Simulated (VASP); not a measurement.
# CdPt (P4/mmm) in VASP: notebook

One crystal, CdPt, is run at these levels: PBEsol; tasks: single point, relaxation of cell and atoms.

Program: VASP 6.6.1. These are calculated values, not measurements. Logs are shortened: lines on timing, memory, paths and dates and some standing lists are left out, and cuts for length are marked.

## (1) The structure

It takes space group P4/mmm (No. 123, tetragonal). The conventional cell has a = 2.945 Å, b = 2.945 Å, c = 3.834 Å, α = 90.00°, β = 90.00°, γ = 90.00°. Cd (site symmetry 4/mmm) has 8 Pt at 2.83 Å and 4 Cd at 2.95 Å as nearest neighbours. Pt (site symmetry 4/mmm) has 8 Cd at 2.83 Å and 4 Pt at 2.95 Å as nearest neighbours.

The cell comes from a database or a generator and needn't be the stable form of this composition.

## (2) Single point, PBEsol

Contents of INCAR:

```
SYSTEM = CdPt
ALGO = Normal ; EDIFF = 1E-6
ENCUT = 520 ; GGA = PS
ISIF = 2 ; ISMEAR = 0
LASPH = .True. ; LCHARG = .False.
LREAL = .False. ; LWAVE = .False.
NBANDS = 18 ; NELM = 100
PREC = Accurate ; SIGMA = 0.1
```

Contents of KPOINTS:

```
k-points
0
Gamma
  14 14 12
  0 0 0
```

Contents of POSCAR:

```
CdPt
1.0
    2.9453917207      0.0000000000      0.0000000000
    0.0000000000      2.9453917207      0.0000000000
    0.0000000000      0.0000000000      3.8341432404
Cd Pt
1 1
Direct
    0.0000000000      0.0000000000      0.0000000000
    0.5000000000      0.5000000000      0.5000000000
```

Potentials or basis: VASP PAW PBE potentials, release 64 (Cd, Pt).

Run with:

```
$ cat potpaw_PBE.64/Cd/POTCAR potpaw_PBE.64/Pt/POTCAR > POTCAR
$ mpirun -np 1 vasp_std > vasp.out
```

OUTCAR:

```text
SYSTEM = CdPt
   EDIFF = 1E-6
   ENCUT = 520
   GGA = PS
   ISIF = 2
   ISMEAR = 0
   LASPH = .True.
   LREAL = .False.
   NELM = 100
   PREC = Accurate

 ion  position               nearest neighbor table
   1  0.000  0.000  0.000-   2 2.83   2 2.83   2 2.83   2 2.83   2 2.83   2 2.83   2 2.83   2 2.83

   2  0.500  0.500  0.500-   1 2.83   1 2.83   1 2.83   1 2.83   1 2.83   1 2.83   1 2.83   1 2.83

  LATTYP: Found a simple tetragonal cell.
 ALAT       =     2.9453917207
 C/A-ratio  =     1.3017430631

  Lattice vectors:

 A1 = (   2.9453917207,   0.0000000000,   0.0000000000)
 A2 = (   0.0000000000,   2.9453917207,   0.0000000000)
 A3 = (   0.0000000000,   0.0000000000,   3.8341432404)

Analysis of symmetry for initial positions (statically):
=====================================================================
 Subroutine PRICEL returns:
 Original cell was already a primitive cell.

 Routine SETGRP: Setting up the symmetry group for a
 simple tetragonal supercell.

 Subroutine GETGRP returns: Found 16 space group operations
 (whereof 16 operations were pure point group operations)
 out of a pool of 16 trial point group operations.

The static configuration has the point symmetry D_4h.

Analysis of symmetry for dynamics (positions and initial velocities):
=====================================================================
 Subroutine PRICEL returns:
 Original cell was already a primitive cell.

 Routine SETGRP: Setting up the symmetry group for a
 simple tetragonal supercell.

 Subroutine GETGRP returns: Found 16 space group operations
 (whereof 16 operations were pure point group operations)
 out of a pool of 16 trial point group operations.

The dynamic configuration has the point symmetry D_4h.

 Subroutine INISYM returns: Found 16 space group operations
 (whereof 16 operations are pure point group operations),
 and found     1 'primitive' translations

----------------------------------------------------------------------------------------

                                     Primitive cell

  volume of cell :      33.2625

  direct lattice vectors                    reciprocal lattice vectors
     2.945391721  0.000000000  0.000000000     0.339513414  0.000000000  0.000000000
     0.000000000  2.945391721  0.000000000     0.000000000  0.339513414  0.000000000
     0.000000000  0.000000000  3.834143240     0.000000000  0.000000000  0.260814460

  length of vectors
     2.945391721  2.945391721  3.834143240     0.339513414  0.339513414  0.260814460

  position of ions in fractional coordinates (direct lattice)
     0.000000000  0.000000000  0.000000000
     0.500000000  0.500000000  0.500000000

  ion indices of the primitive-cell ions
   primitive index   ion index
                 1           1
                 2           2

----------------------------------------------------------------------------------------

 KPOINTS: k-points

Automatic generation of k-mesh.
 Grid dimensions read from file:
 generate k-points for:   14   14   12

 Generating k-lattice:

  Cartesian coordinates                     Fractional coordinates (reciprocal lattice)
     0.024250958  0.000000000  0.000000000     0.071428571  0.000000000  0.000000000
     0.000000000  0.024250958  0.000000000     0.000000000  0.071428571  0.000000000
     0.000000000  0.000000000  0.021734538     0.000000000  0.000000000  0.083333333

  Length of vectors
     0.024250958  0.024250958  0.021734538

  Shift w.r.t. Gamma in fractional coordinates (k-lattice)
     0.000000000  0.000000000  0.000000000

 Subroutine IBZKPT returns following result:
 ===========================================

 Found    252 irreducible k-points:

 Following reciprocal coordinates:
            Coordinates               Weight
  0.000000  0.000000  0.000000      1.000000
  0.071429  0.000000  0.000000      4.000000
  0.142857  0.000000  0.000000      4.000000
  0.214286  0.000000  0.000000      4.000000
  0.285714  0.000000  0.000000      4.000000
  0.357143  0.000000  0.000000      4.000000
[... 16 lines left out ...]
  0.285714  0.214286  0.000000      8.000000
  0.357143  0.214286  0.000000      8.000000
 [... further k-points ...]
   k-points           NKPTS =    252   k-points in BZ     NKDIM =    252   number of bands    NBANDS=     18
   number of dos      NEDOS =    301   number of ions     NIONS =      2
   total plane-waves  NPLWV =  17280
   dimension x,y,z NGX =    24 NGY =   24 NGZ =   30
   dimension x,y,z NGXF=    48 NGYF=   48 NGZF=   60
   ions per type =               1   1
   NGX,Y,Z   is equivalent  to a cutoff of  13.55, 13.55, 13.01 a.u.
   NGXF,Y,Z  is equivalent  to a cutoff of  27.09, 27.09, 26.02 a.u.
 SYSTEM =  CdPt
   PREC   = accura    normal or accurate (medium, high low for compatibility)
   ISTART =      0    job   : 0-new  1-cont  2-samecut
   ICHARG =      2    charge: 1-file 2-atom 10-const
   ISPIN  =      1    spin polarized calculation?
   LNONCOLLINEAR =      F non collinear calculations
   LSORBIT =      F    spin-orbit coupling
   LASPH  =      T    aspherical Exc in radial PAW
   ENCUT  =  520.0 eV  38.22 Ry    6.18 a.u.   5.48  5.48  7.13*2*pi/ulx,y,z
   NELM   =    100;   NELMIN=  2; NELMDL= -5     # of ELM steps
   EDIFF  = 0.1E-05   stopping-criterion for ELM
   LREAL  =      F    real-space projection
[... 7 lines left out ...]
   TEBEG  =    0.0;   TEEND  =   0.0 temperature during run
   PSTRESS=    0.0 pullay stress
   NELECT =      22.0000    total number of electrons
   NUPDOWN=      -1.0000    fix difference up-down
   EMIN   =  10.00;   EMAX   =-10.00  energy-range for DOS
   EFERMI =   0.00;   METHOD = LEGACY
   ISMEAR =     0;   SIGMA  =   0.10  broadening in eV -4-tet -1-fermi 0-gaus
   EFERMI_NEDOS =   21; number of points for ismear=-14 and -15
   IALGO  =     38    algorithm
   IMIX   =      4    mixing-type and parameters
     AMIX     =   0.40;   BMIX     =  1.00
     AMIX_MAG =   1.60;   BMIX_MAG =  1.00
  volume/ion in A,a.u.               =      16.63       112.23
  Fermi-wavevector in a.u.,A,eV,Ry     =   1.426366  2.695440 27.681315  2.034519
  Thomas-Fermi vector in A             =   2.546651
   LORBIT       =      0    0 simple, 1 ext, 2 COOP (PROOUT), +10 PAW based schemes
   GGA     = PS    functional components
   LHFCALC =     F    Hartree Fock is set to
   AEXX    =    0.0000 exact exchange contribution
   IVDW    =     0    specifies the selected vdW correction
   LEPSILON=     F    determine dielectric tensor
   LRPA    =     F    only Hartree local field effects (RPA)
 non-spin polarized calculation
 Gauss-broadening in eV      SIGMA  =   0.10
  energy-cutoff  :      520.00
  volume of cell :       33.26
 maximum number of plane-waves:       926
 NGX is ok and might be reduce to    24
   NGX = 11   NGY = 11   NGZ = 15

 number of electron      21.9999997 magnetization

 Free energy of the ion-electron system (eV)
  ---------------------------------------------------
  ext. energy  EPLUGINS =         0.00000000
  ---------------------------------------------------
  free energy    TOTEN  =        -8.78642578 eV

  energy without entropy =       -8.78329716  energy(sigma->0) =       -8.78486147

 E-fermi :   6.6056     XC(G=0): -12.8374

 val. band max:        6.5925061990   @ k =   0.4286   0.1429   0.5000
 cond. band min:       6.6170171843   @ k =   0.5000   0.1429   0.3333
 fundamental gap:      0.0245109853
 Fermi energy:         6.6056275195

 k-point     1 :       0.0000    0.0000    0.0000
  band No.  band energies     occupation
      1      -3.0669      2.00000
      2      -2.8324      2.00000
      3      -2.5727      2.00000
      4      -1.6168      2.00000
      5      -1.6168      2.00000
      6      -1.2708      2.00000
[... 10 lines left out ...]
     17      22.4162      0.00000
     18      22.8327      0.00000

 k-point     2 :       0.0714    0.0000    0.0000
  band No.  band energies     occupation
      1      -2.9613      2.00000
      2      -2.7918      2.00000
      3      -2.5361      2.00000
      4      -1.6447      2.00000
      5      -1.6064      2.00000
      6      -1.2940      2.00000
[... 10 lines left out ...]
     17      22.4564      0.00000
     18      23.3994      0.00000

 k-point     3 :       0.1429    0.0000    0.0000
  band No.  band energies     occupation
      1      -2.7674      2.00000
      2      -2.5673      2.00000
      3      -2.4243      2.00000
      4      -1.7217      2.00000
      5      -1.5770      2.00000
      6      -1.3584      2.00000
[... 10 lines left out ...]
     17      22.2828      0.00000
     18      24.1975      0.00000

 k-point     4 :       0.2143    0.0000    0.0000
  band No.  band energies     occupation
      1      -2.6562      2.00000
      2      -2.2451      2.00000
      3      -2.0322      2.00000
      4      -1.8306      2.00000
      5      -1.5339      2.00000
      6      -1.4497      2.00000
[... 375 lines left out ...]
      4      -1.9394      2.00000
      5      -1.7382      2.00000
      6      -0.8133      2.00000
[... 10 lines left out ...]
     17      22.4940      0.00000
     18      22.6572      0.00000

 k-point    23 :       0.2857    0.2143    0.0000
  band No.  band energies     occupation
      1      -2.1735      2.00000
      2      -2.0478      2.00000
      3      -2.0474      2.00000
      4      -1.9318      2.00000
      5      -1.8029      2.00000
      6      -0.1533      2.00000
[... 10 lines left out ...]
     17      21.1619      0.00000
     18      21.5613      0.00000

 k-point    24 :       0.3571    0.2143    0.0000
  band No.  band energies     occupation
      1      -2.2503      2.00000
      2      -2.1581      2.00000
      3      -2.0181      2.00000
      4      -1.8446      2.00000
      5      -1.7399      2.00000
      6       0.6682      2.00000
[... 10 lines left out ...]
     17      19.7134      0.00000
     18      20.2357      0.00000

 [... further k-points ...]

------------------------ aborting loop because EDIFF is reached ----------------------------------------

  FORCE on cell =-STRESS in cart. coord.  units (eV):
  Direction    XX          YY          ZZ          XY          YZ          ZX
  --------------------------------------------------------------------------------------
  -------------------------------------------------------------------------------------
  Total        0.1915296      0.1915296      0.2559603      0.0000000      0.0000000      0.0000000
  in kB        9.2255469      9.2255469     12.3290236      0.0000000      0.0000000      0.0000000
  external PRESSURE =      10.2600392 kB  Pullay stress =       0.0000000 kB

 VOLUME and BASIS-vectors are now :
 -----------------------------------------------------------------------------
  energy-cutoff  :      520.00
  volume of cell :       33.26
      direct lattice vectors                 reciprocal lattice vectors
     2.945391721  0.000000000  0.000000000     0.339513414  0.000000000  0.000000000
     0.000000000  2.945391721  0.000000000     0.000000000  0.339513414  0.000000000
     0.000000000  0.000000000  3.834143240     0.000000000  0.000000000  0.260814460

 POSITION                                       TOTAL-FORCE (eV/Angst)
 -----------------------------------------------------------------------------------
      0.00000      0.00000      0.00000         0.000000      0.000000      0.000000
      1.47270      1.47270      1.91707         0.000000      0.000000      0.000000
 -----------------------------------------------------------------------------------
    total drift:                                0.000000      0.000000     -0.000000

  FREE ENERGIE OF THE ION-ELECTRON SYSTEM (eV)
  ---------------------------------------------------
  free  energy   TOTEN  =        -8.7864257805 eV

  energy  without entropy=       -8.7832971609  energy(sigma->0) =       -8.78486147
```

Wall time 38 s (1 thread of Intel Xeon 6975P-C (Granite Rapids), shared host); peak memory 0.27 GiB.

What came out:

| Quantity | Value |
| --- | --- |
| Free energy | -8.7864 eV |
| Pressure | 1.0 GPa |
| Band gap on the k mesh | none (metal or under the smearing width) |

Stress tensor (GPa, compression positive):
```
0.92 0.00 0.00
0.00 0.92 0.00
0.00 0.00 1.23
```

Caveat: the PAW data sets were made with another functional, which shifts forces and pressure a little. The run has no spin-orbit coupling, so splittings on Pt are missing.

## (3) Relaxation of cell and atoms, PBEsol

This run uses another cell than the first one, of 17.14 Å³/atom, 1.031 times its volume.

Contents of INCAR:

```
SYSTEM = CdPt
ALGO = Normal ; EDIFF = 1E-6
EDIFFG = -0.005 ; ENCUT = 600
GGA = PS ; IBRION = 2
ISIF = 3 ; ISMEAR = 0
LASPH = .True. ; LCHARG = .False.
LREAL = .False. ; LWAVE = .False.
NELM = 100 ; NSW = 100
PREC = Accurate ; SIGMA = 0.1
```

KPOINTS is that of step 2.

Contents of POSCAR:

```
CdPt
1.0
    2.9854558338      0.0000000000      0.0000000000
    0.0000000000      2.9854558338      0.0000000000
    0.0000000000      0.0000000000      3.8460527700
Cd Pt
1 1
Direct
    0.0000000000      0.0000000000      0.0000000000
    0.5000000000      0.5000000000      0.5000000000
```

Potentials or basis: VASP PAW PBE potentials, release 64 (Cd, Pt).

Run with:

```
$ cat potpaw_PBE.64/Cd/POTCAR potpaw_PBE.64/Pt/POTCAR > POTCAR
$ mpirun -np 1 vasp_std > vasp.out
```

Wall time 3.8 min (1 thread of Intel Xeon 6975P-C (Granite Rapids), shared host); peak memory 0.31 GiB.

The run converged. Its results:

- Free energy: -8.7876 eV
- Relaxed volume: 16.73 Å³/atom
- Relaxed cell: a = 2.947 Å, b = 2.947 Å, c = 3.853 Å, α = 90.00°, β = 90.00°, γ = 90.00°
- Space group after relaxing (to 0.05 Å): P4/mmm (No. 123)
- Energy gained by relaxing: 5.5 meV/atom
- Ionic steps: 9
- Pressure after relaxing: 0.0 GPa
- Band gap on the k mesh: none (metal or under the smearing width)

The path:
```tsv
step	energy change (eV)	largest force (eV/Å)	pressure (GPa)	volume (Å³)
1	0.0000	0.0000	-3.81	34.28
2	0.0125	0.0000	6.58	32.30
3	-0.0102	0.0000	0.03	33.46
4	-0.0102	0.0000	0.10	33.44
5	-0.0106	0.0000	0.08	33.44
6	-0.0110	0.0000	0.07	33.44
7	-0.0110	0.0000	0.07	33.44
8	-0.0110	0.0000	-0.16	33.49
9	-0.0110	0.0000	0.00	33.46
```

Final structure:
```
Cd Pt
1.0
     2.94682    0.00000    0.00000
     0.00000    2.94682    0.00000
     0.00000    0.00000    3.85261
Cd Pt
1 1
Cartesian
  0.0000 0.0000 0.0000
  1.4734 1.4734 1.9263
```

Levels at points of the mesh, in eV from the Fermi level:
```tsv
k point	band 8	band 9	band 10	band 11	band 12	band 13	band 14	band 15
(0.00, 0.00, 0.00)	-3.46	-1.29	-1.29	-0.75	1.62	7.38	8.86	8.86
(0.50, 0.00, 0.00)	-3.73	-3.21	-2.19	-1.51	1.08	8.81	9.01	10.06
(0.50, 0.50, 0.00)	-2.10	-1.89	0.14	0.14	0.21	4.97	6.12	9.39
(0.00, 0.00, 0.50)	-4.31	-2.27	-2.01	-2.01	-0.83	13.85	13.85	13.88
(0.50, 0.00, 0.50)	-1.71	-1.70	-1.28	-1.24	-0.99	2.80	3.94	14.13
(0.50, 0.50, 0.50)	-4.30	-1.53	0.22	4.05	5.30	5.30	5.64	6.18
```

Caveat: the PAW data sets were made with another functional, which shifts forces and pressure a little.

[end of part 1 of 2]
